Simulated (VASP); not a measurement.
# Sn7Ir8 (a cell with a defect) in VASP: a series of runs, part 2 of 2

VASP 6.6.1. Earlier steps stand in the parts before.

## 3. Single point, PBE

INCAR

```
SYSTEM = Sn7Ir8
PREC = Accurate ; ENCUT = 520
EDIFF = 1E-6 ; ISMEAR = -1
SIGMA = 0.05 ; LREAL = Auto
LASPH = .TRUE. ; NELM = 60
ALGO = Fast ; ISIF = 2
LWAVE = .FALSE. ; LCHARG = .FALSE.
GGA = PE ; NBANDS = 98
```

KPOINTS

```
Automatic mesh
0
G
  2 2 3
  0 0 0
```

POSCAR

```
Sn7Ir8
1.0
    7.9667443400      0.0000000100      0.0000000000
   -3.9833721800      6.8994007600      0.0000000000
    0.0000000000      0.0000000000      5.5607074800
Sn Ir
7 8
Direct
    0.1508802656      0.3164154503      0.2693623078
    0.4913236802      0.2761344153      0.7411675609
    0.1693784812      0.8052993574      0.2508071149
    0.2949655678      0.6922040280      0.7480422257
    0.6461793426      0.3682921288      0.2445776918
    0.8467126565      0.1351978272      0.7519944207
    0.7168956351      0.8606951820      0.2309540656
    0.0503815906      0.0018592918     -0.0183674470
    0.0313766316     -0.0148872350      0.5191974241
   -0.0294131681      0.4696525268     -0.0010165973
   -0.0399696637      0.4729206367      0.5133123816
    0.5126551275      0.0166410097      0.0068413957
    0.5211541921      0.0112638760      0.4881215223
    0.4698875950      0.5335251746      0.0028032404
    0.4889061487      0.5519015531      0.5014223478
```

Potentials or basis: VASP PAW PBE potentials, release 64 (Sn_d, Ir).

Launch:

```
$ cat potpaw_PBE.64/Sn_d/POTCAR potpaw_PBE.64/Ir/POTCAR > POTCAR
$ mpirun -np 1 vasp_std > vasp.out
```

OUTCAR:

```text
SYSTEM = Sn7Ir8
   PREC = Accurate
   ENCUT = 520
   EDIFF = 1E-6
   ISMEAR = -1
   LREAL = Auto
   LASPH = .TRUE.
   NELM = 60
   ISIF = 2
   GGA = PE

 ion  position               nearest neighbor table
   1  0.151  0.316  0.269-  14 2.69   9 2.70  15 2.72   8 2.73  10 2.75  11 2.76   6 3.41   7 3.55
                             6 3.57   4 3.73
   2  0.491  0.276  0.741-  15 2.58  14 2.59  12 2.61  13 2.64   5 2.96   5 3.00   8 3.35   9 3.44
                            11 3.49   6 3.53
   3  0.169  0.805  0.251-   9 2.66   8 2.66  10 2.72  11 2.74  12 2.75  13 2.77   4 3.22   4 3.25
[... 18 lines left out ...]
  14  0.470  0.534  0.003-   2 2.59   7 2.67   1 2.69   4 2.70   5 2.71  15 2.78  15 2.79
  15  0.489  0.552  0.501-   2 2.58   7 2.67   4 2.69   1 2.72   5 2.75  14 2.78  14 2.79

  LATTYP: Found a hexagonal cell.
 ALAT       =     7.9667443400
 C/A-ratio  =     0.6979899496

  Lattice vectors:

[... 996 lines left out ...]

------------------------ aborting loop because EDIFF is reached ----------------------------------------

  FORCE on cell =-STRESS in cart. coord.  units (eV):
  Direction    XX          YY          ZZ          XY          YZ          ZX
  --------------------------------------------------------------------------------------
  -------------------------------------------------------------------------------------
  Total       -1.7975044     -3.2303468     13.6001762     -2.2279398     -0.5900803      0.0851760
  in kB       -9.4223288    -16.9331374     71.2906893    -11.6786254     -3.0931387      0.4464838
  external PRESSURE =      14.9784077 kB  Pullay stress =       0.0000000 kB

 VOLUME and BASIS-vectors are now :
 -----------------------------------------------------------------------------
  energy-cutoff  :      520.00
  volume of cell :      305.65
      direct lattice vectors                 reciprocal lattice vectors
     7.966744340  0.000000010  0.000000000     0.125521789  0.072470062  0.000000000
    -3.983372180  6.899400760  0.000000000    -0.000000000  0.144940124  0.000000000
     0.000000000  0.000000000  5.560707480     0.000000000  0.000000000  0.179833232

 POSITION                                       TOTAL-FORCE (eV/Angst)
 -----------------------------------------------------------------------------------
     -0.05838      2.18308      1.49784         0.001709      0.193528      0.009997
      2.81430      1.90516      4.12142        -0.905913     -0.805872     -0.053781
     -1.85841      5.55608      1.39466        -0.029315     -0.067529      0.007653
     -0.40739      4.77579      4.15964         0.048027     -0.021831     -0.014000
      3.68090      2.54099      1.36003         0.131093      0.088616     -0.027680
      6.20700      0.93278      4.18162        -0.027179     -0.016036      0.014599
      2.28285      5.93828      1.28427         0.181211      0.123194     -0.013927
      0.39397      0.01283      5.45857         0.146760      0.205697      0.003616
     -3.67410      6.79669      2.88710         0.122795      0.192765      0.002360
      5.86162      3.24032      5.55505         0.019066      0.023712     -0.046495
      5.76450      3.26287      2.85438        -0.008402     -0.002052      0.087764
      4.01791      0.11481      0.03804         0.049493     -0.100793      0.072194
      4.10703      0.07771      2.71430         0.047862     -0.082952     -0.060072
      1.61825      3.68100      0.01559         0.100926      0.135194      0.023761
      1.69656      3.80779      2.78826         0.121866      0.134360     -0.005989
 -----------------------------------------------------------------------------------
    total drift:                                0.018125     -0.006720     -0.004109

  FREE ENERGIE OF THE ION-ELECTRON SYSTEM (eV)
  ---------------------------------------------------
  free  energy   TOTEN  =       -96.2511999748 eV

  energy  without entropy=      -96.1812502747  energy(sigma->0) =      -96.21622512
```

It took 5.6 min on 1 thread of AMD EPYC 9R45 (Zen 5), shared host; peak memory 0.43 GiB.

What came out:

- Free energy: -96.2512 eV
- Pressure: 1.5 GPa
- Largest force: 1.214 eV/Å
- Band gap on the k mesh: none (metal or under the smearing width)

Forces in eV/Å, atoms in the order of the input:
```
Sn   0.002  0.194  0.010
Sn  -0.906 -0.806 -0.054
Sn  -0.029 -0.068  0.008
Sn   0.048 -0.022 -0.014
Sn   0.131  0.089 -0.028
Sn  -0.027 -0.016  0.015
Sn   0.181  0.123 -0.014
Ir   0.147  0.206  0.004
Ir   0.123  0.193  0.002
Ir   0.019  0.024 -0.046
Ir  -0.008 -0.002  0.088
Ir   0.049 -0.101  0.072
Ir   0.048 -0.083 -0.060
Ir   0.101  0.135  0.024
Ir   0.122  0.134 -0.006
```

Levels at points of the mesh, in eV from the Fermi level:
| k point | band 81 | band 82 | band 83 | band 84 | band 85 | band 86 | band 87 | band 88 | band 89 | band 90 |
| --- | --- | --- | --- | --- | --- | --- | --- | --- | --- | --- |
| (0.00, 0.00, 0.00) | -0.36 | -0.35 | -0.27 | -0.20 | -0.12 | -0.02 | 0.02 | 0.19 | 0.57 | 1.05 |
| (0.50, 0.00, 0.00) | -0.30 | -0.24 | -0.15 | -0.08 | -0.03 | 0.16 | 0.66 | 0.79 | 0.94 | 1.07 |
| (0.00, 0.50, 0.00) | -0.26 | -0.18 | -0.16 | -0.12 | -0.02 | 0.08 | 0.50 | 0.88 | 1.09 | 1.26 |
| (0.50, 0.50, 0.00) | -0.30 | -0.22 | -0.19 | -0.09 | -0.06 | 0.10 | 0.49 | 0.84 | 0.95 | 1.04 |

Caveat: the k mesh is coarse (spacing up to 0.46 Å⁻¹), so the values aren't converged. The run has no spin-orbit coupling, so splittings on Ir are missing.

## 4. Single point, PBE

INCAR

```
SYSTEM = Sn7Ir8
ALGO = Fast
EDIFF = 1E-6
ENCUT = 520
GGA = PE
ISIF = 2
ISMEAR = -1
LASPH = .TRUE.
LCHARG = .FALSE.
LREAL = Auto
LWAVE = .FALSE.
NBANDS = 98
NELM = 80
PREC = Accurate
SIGMA = 0.05
```

KPOINTS

```
k-points
0
G
  2 2 3
  0 0 0
```

POSCAR

```
Sn7Ir8
1.0
    7.9667443400      0.0000000100      0.0000000000
   -3.9833721800      6.8994007600      0.0000000000
    0.0000000000      0.0000000000      5.5607074800
Sn Ir
7 8
Direct
    0.1456145917      0.3010731034      0.2675539048
    0.6284018064      0.3719543310      0.7500684068
    0.1814841207      0.8172983704      0.2498245061
    0.2970678875      0.7007441900      0.7499957541
    0.6337845556      0.3632757512      0.2501730229
    0.8568723626      0.1422064068      0.7498058502
    0.6981148820      0.8536525414      0.2321690189
    0.0304750359     -0.0149308620     -0.0180372732
    0.0142112710     -0.0311922742      0.5178290731
   -0.0277678040      0.4724579878      0.0053041812
   -0.0328880251      0.4792430698      0.5018070111
    0.5195667449      0.0319192931     -0.0026153147
    0.5259144235      0.0261232824      0.4948771375
    0.4579574604      0.5246080234     -0.0016271311
    0.4747477061      0.5415839904      0.5015351032
```

Launch:

```
$ cat potpaw_PBE.64/Sn_d/POTCAR potpaw_PBE.64/Ir/POTCAR > POTCAR
$ mpirun -np 1 vasp_std > vasp.out
```

Run time: 5.4 min. Hardware: 1 thread of AMD EPYC 9R45 (Zen 5), shared host; peak memory 0.43 GiB.

It converged, with:

| Quantity | Value |
| --- | --- |
| Free energy | -95.8063 eV |
| Pressure | 1.9 GPa |
| Largest force | 0.045 eV/Å |
| Band gap on the k mesh | none (metal or under the smearing width) |

Forces in eV/Å, atoms in the order of the input:
```
Sn  -0.001  0.003  0.005
Sn  -0.014  0.009 -0.003
Sn  -0.006  0.003 -0.002
Sn   0.005  0.023  0.004
Sn   0.007  0.015 -0.001
Sn   0.011 -0.014 -0.001
Sn  -0.009  0.010 -0.005
Ir  -0.001  0.003  0.013
Ir  -0.002 -0.004 -0.014
Ir  -0.004  0.010  0.007
Ir   0.018 -0.001 -0.007
Ir   0.014 -0.043  0.001
Ir  -0.002 -0.014  0.000
Ir  -0.010  0.003  0.004
Ir  -0.006 -0.004 -0.001
```

Stress tensor (GPa, compression positive):
```
-0.91 -1.60 -0.17
-1.60 -2.76 -0.28
-0.17 -0.28  9.43
```

Levels at points of the mesh, in eV from the Fermi level:
| k point | band 83 | band 84 | band 85 | band 86 | band 87 | band 88 |
| --- | --- | --- | --- | --- | --- | --- |
| (0.00, 0.00, 0.00) | -0.28 | -0.23 | -0.15 | -0.04 | 0.07 | 0.12 |
| (0.50, 0.00, 0.00) | -0.16 | -0.10 | -0.02 | 0.10 | 0.65 | 0.76 |
| (0.00, 0.50, 0.00) | -0.15 | -0.10 | -0.02 | 0.10 | 0.65 | 0.76 |
| (0.50, 0.50, 0.00) | -0.21 | -0.10 | -0.04 | 0.22 | 0.34 | 0.38 |

Caveat: the k mesh is coarse (spacing up to 0.46 Å⁻¹), so the values aren't converged.
